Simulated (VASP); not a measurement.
# Settings for SiO₂: self-consistent run

SiO₂, Cm (no. 8), 6 atoms in the cell. LAK; PAW potentials Si, O (PBE set). VASP 6.6.1. The cell is changed on purpose: last atom moved by 0.08 Å along z, cell strained by +1.5% along z.

Wanted: energy within 0.5 meV/atom; forces within 0.003 eV/Å; stress within 0.05 GPa; levels at the zone centre within 0.003 eV.

What the run is for: all; Accuracy asked: tight.

Levels at the zone centre: counted from the valence top at that point.

POSCAR:
```
SiO2
1.0
    4.2331690000      0.0000000000      0.0000000000
    0.0000000000      4.2331690000      0.0000000000
    0.0000000000      0.0000000000      2.7338974250
Si O
2 4
Direct
    0.0000000000      0.0000000000      0.0000000000
    0.5000000000      0.5000000000      0.5000000000
    0.8068390000      0.1931610000      0.5000000000
    0.3068390000      0.3068390000      0.0000000000
    0.1931610000      0.8068390000      0.5000000000
    0.6931610000      0.6931610000      0.0297011900
```

The series start from Plane-wave cutoff (eV): 520; k-point mesh: 5 × 5 × 8; Precision mode (PREC): Accurate; Electronic threshold (eV): 1e-6; Bands in all (NBANDS): 30; Aspherical gradient terms in the spheres (LASPH): yes; Electronic algorithm: ALGO=Normal; Support grid and gradient cutoff: ADDGRID=False GGA_COMPAT=False; Density mixing: defaults. Each series keeps the choices made before it, and each single choice may use up half of a tolerance.

## Plane-wave cutoff (eV)

| Plane-wave cutoff (eV) | Energy less reference (meV/atom) | Forces, largest deviation (eV/Å) | Stress, largest deviation (GPa) | Levels at the zone centre, largest deviation (eV) | SCF iterations | Time (s) |
|---|---|---|---|---|---|---|
| 320 | -146.32 | 0.0301 | 38.250 | 0.0490 | 18 | 59 |
| 400 | -20.33 | 0.0072 | 6.143 | 0.0032 | 18 | 67 |
| 460 | 4.19 | 0.0061 | 0.672 | 0.0009 | 18 | 94 |
| 520 | 7.76 | 0.0057 | 0.188 | 0.0031 | 18 | 69 |
| 600 | 3.57 | 0.0039 | 0.554 | 0.0034 | 17 | 101 |
| 700 | 0.57 | 0.0007 | 0.475 | 0.0007 | 17 | 130 |
| 840 (reference) | 0.00 | 0.0000 | 0.000 | 0.0000 | 17 | 166 |

Chosen: 840; the next looser run is off by more than half of the tolerance, so convergence isn't shown beyond this value.

## k-point mesh

| k-point mesh | Energy less reference (meV/atom) | Forces, largest deviation (eV/Å) | Stress, largest deviation (GPa) | Levels at the zone centre, largest deviation (eV) | SCF iterations | Time (s) |
|---|---|---|---|---|---|---|
| 2 × 2 × 3 | 15.70 | 0.0087 | 1.453 | 0.0070 | 17 | 40 |
| 2 × 2 × 4 | 3.99 | 0.0094 | 0.103 | 0.0025 | 17 | 48 |
| 3 × 3 × 4 | 1.95 | 0.0008 | 0.277 | 0.0012 | 17 | 68 |
| 4 × 4 × 5 | 0.28 | 0.0001 | 0.053 | 0.0002 | 17 | 89 |
| 4 × 4 × 7 | 0.01 | 0.0000 | 0.003 | 0.0000 | 17 | 119 |
| 5 × 5 × 8 | 0.00 | 0.0000 | 0.001 | 0.0000 | 17 | 166 |
| 7 × 7 × 10 | 0.00 | 0.0000 | 0.001 | 0.0000 | 17 | 267 |
| 8 × 8 × 13 (reference) | 0.00 | 0.0000 | 0.000 | 0.0000 | 17 | 340 |

Chosen: 4 × 4 × 7, the loosest value from which every tighter one stays within half of the tolerance.

## Precision mode (PREC)

| Precision mode (PREC) | Energy less reference (meV/atom) | Forces, largest deviation (eV/Å) | Stress, largest deviation (GPa) | Levels at the zone centre, largest deviation (eV) | SCF iterations | Time (s) |
|---|---|---|---|---|---|---|
| SingleN | -0.74 | 0.0048 | 0.369 | 0.0178 | 18 | 37 |
| Normal | -0.03 | 0.0007 | 0.046 | 0.0001 | 18 | 42 |
| Accurate (reference) | 0.00 | 0.0000 | 0.000 | 0.0000 | 17 | 119 |

Chosen: Accurate; the one before it in the list is off by more than half of the tolerance.

## Electronic threshold (eV)

| Electronic threshold (eV) | Energy less reference (meV/atom) | Forces, largest deviation (eV/Å) | Stress, largest deviation (GPa) | Levels at the zone centre, largest deviation (eV) | SCF iterations | Time (s) |
|---|---|---|---|---|---|---|
| 0.001 | 0.09 | 0.0020 | 0.096 | 0.0138 | 12 | 52 |
| 0.0001 | 0.00 | 0.0005 | 0.298 | 0.0023 | 15 | 59 |
| 1e-5 | 0.00 | 0.0002 | 0.068 | 0.0002 | 16 | 61 |
| 1e-6 | 0.00 | 0.0002 | 0.064 | 0.0005 | 17 | 119 |
| 1e-7 (reference) | 0.00 | 0.0000 | 0.000 | 0.0000 | 20 | 77 |

Chosen: 1e-7; the next looser run is off by more than half of the tolerance, so convergence isn't shown beyond this value.

## Bands in all (NBANDS)

| Bands in all (NBANDS) | Energy less reference (meV/atom) | Forces, largest deviation (eV/Å) | Stress, largest deviation (GPa) | Levels at the zone centre, largest deviation (eV) | SCF iterations | Time (s) |
|---|---|---|---|---|---|---|
| 17 | 0.00 | 0.0001 | 0.021 | 0.0000 | 19 | 49 |
| 18 | 0.00 | 0.0000 | 0.002 | 0.0000 | 20 | 55 |
| 20 | 0.00 | 0.0000 | 0.003 | 0.0000 | 21 | 67 |
| 22 | 0.00 | 0.0000 | 0.004 | 0.0000 | 21 | 63 |
| 30 | 0.00 | 0.0000 | 0.001 | 0.0000 | 20 | 77 |
| 44 (reference) | 0.00 | 0.0000 | 0.000 | 0.0000 | 20 | 126 |

Chosen: 17.

## Aspherical gradient terms in the spheres (LASPH)

| Aspherical gradient terms in the spheres (LASPH) | Energy less reference (meV/atom) | Forces, largest deviation (eV/Å) | Stress, largest deviation (GPa) | Levels at the zone centre, largest deviation (eV) | SCF iterations | Time (s) |
|---|---|---|---|---|---|---|
| yes | 0.00 | 0.0000 | 0.000 | 0.0000 | 19 | 49 |
| no | 14.15 | 0.0461 | 0.725 | 0.1725 | 20 | 82 |

Chosen: yes; no other choice that stays within half of the tolerance saves 30 % of the time.

## Electronic algorithm

| Electronic algorithm | Energy less reference (meV/atom) | Forces, largest deviation (eV/Å) | Stress, largest deviation (GPa) | Levels at the zone centre, largest deviation (eV) | SCF iterations | Time (s) |
|---|---|---|---|---|---|---|
| ALGO=Normal | 0.00 | 0.0000 | 0.000 | 0.0000 | 19 | 49 |
| ALGO=Fast | 0.00 | 0.0001 | 0.015 | 0.0000 | 38 | 221 |
| ALGO=VeryFast | 0.00 | 0.0000 | 0.013 | 0.0001 | 29 | 156 |
| ALGO=All ISEARCH=1 | 0.00 | 0.0001 | 0.019 | 0.0000 | 17 | 100 |
| ALGO=All ISEARCH=0 | 0.00 | 0.0000 | 0.018 | 0.0000 | 17 | 94 |
| ALGO=Damped TIME=0.4 | 0.00 | 0.0001 | 0.019 | 0.0000 | 62 | 182 |
| ALGO=Damped TIME=0.1 | no result | no result | no result | no result | 120 | 322 |
| ALGO=Old Fast | 0.00 | 0.0001 | 0.023 | 0.0001 | 19 | 57 |

Chosen: ALGO=Normal.

## Support grid and gradient cutoff

| Support grid and gradient cutoff | Energy less reference (meV/atom) | Forces, largest deviation (eV/Å) | Stress, largest deviation (GPa) | Levels at the zone centre, largest deviation (eV) | SCF iterations | Time (s) |
|---|---|---|---|---|---|---|
| ADDGRID=False GGA_COMPAT=False | 0.00 | 0.0000 | 0.000 | 0.0000 | 19 | 49 |
| ADDGRID=True GGA_COMPAT=False | 0.00 | 0.0001 | 0.001 | 0.0000 | 19 | 62 |
| ADDGRID=False GGA_COMPAT=True | 0.00 | 0.0000 | 0.000 | 0.0000 | 19 | 53 |

Chosen: ADDGRID=False GGA_COMPAT=False.

## Density mixing

| Density mixing | Energy less reference (meV/atom) | Forces, largest deviation (eV/Å) | Stress, largest deviation (GPa) | Levels at the zone centre, largest deviation (eV) | SCF iterations | Time (s) |
|---|---|---|---|---|---|---|
| defaults | 0.00 | 0.0000 | 0.000 | 0.0000 | 19 | 49 |
| AMIX=0.4 IMIX=1 | 0.00 | 0.0001 | 0.016 | 0.0002 | 24 | 61 |
| AMIX=0.8 | 0.00 | 0.0000 | 0.013 | 0.0001 | 55 | 174 |
| BMIX=0.5 | 0.00 | 0.0001 | 0.031 | 0.0001 | 22 | 79 |
| BMIX=0.0001 | 0.00 | 0.0001 | 0.021 | 0.0000 | 22 | 68 |
| MIXPRE=0 | 0.00 | 0.0001 | 0.022 | 0.0000 | 21 | 72 |
| AMIX=0.2 | 0.00 | 0.0001 | 0.026 | 0.0000 | 26 | 83 |

Chosen: defaults.

## All choices together

| Input | Energy less reference (meV/atom) | Forces, largest deviation (eV/Å) | Stress, largest deviation (GPa) | Levels at the zone centre, largest deviation (eV) | Time (s) |
|---|---|---|---|---|---|
| the program's defaults (naive) | -6.53 | 0.0536 | 6.567 | 0.1701 | 7.1 |
| chosen settings | 0.01 | 0.0001 | 0.023 | 0.0000 | 49 |
| reference settings throughout | 0.00 | 0.0000 | 0.000 | 0.0000 | 478 |

The chosen settings stay within the tolerance of the reference run, but the reference itself isn't shown to be converged in: Plane-wave cutoff (eV), Electronic threshold (eV).

Values of the reference run: Stress: -8.892, 0.3247, -0.01754, 0.3247, -8.892, -0.01754, -0.01754, -0.01754, -18.17 GPa; Levels at the zone centre: -0.8253, 0, 5.89 eV from the valence top at Gamma.

## The input

INCAR:
```
METAGGA = LAK ; ISMEAR = 0
SIGMA = 0.03 ; LWAVE = F
LCHARG = F ; ISIF = 2
PREC = Accurate ; LASPH = T
LREAL = F ; ALGO = Normal
EDIFF = 1E-7 ; NELM = 120
GGA_COMPAT = F ; ENCUT = 840
EFERMI = MIDGAP ; LMIXTAU = T
KPAR = 8 ; NBANDS = 17
ADDGRID = F
```

KPOINTS:
```
Automatic mesh
0
Gamma
  4 4 7
  0 0 0
```

Commands:
```
cat potpaw_PBE.64/Si/POTCAR potpaw_PBE.64/O/POTCAR > POTCAR
mpirun -np 8 vasp_std > vasp.out
```

The chosen input took VASP 6.6.1 49 s on 8 cores (Intel Xeon Platinum 8259CL @ 2.50GHz (Skylake/Cascade Lake)), a shared host.

## An input that fails: tetrahedra on too few k points

VASP's message: IBZKPT: tetrahedron method fails for NKPT<4. NKPT = 1.

k mesh: 5 × 5 × 8 becomes 1 × 1 × 1.

Changes against the starting input:
```
- ISMEAR = 0
- NELM = 120
- KPAR = 8
+ ISMEAR = -5
+ NELM = 72
```
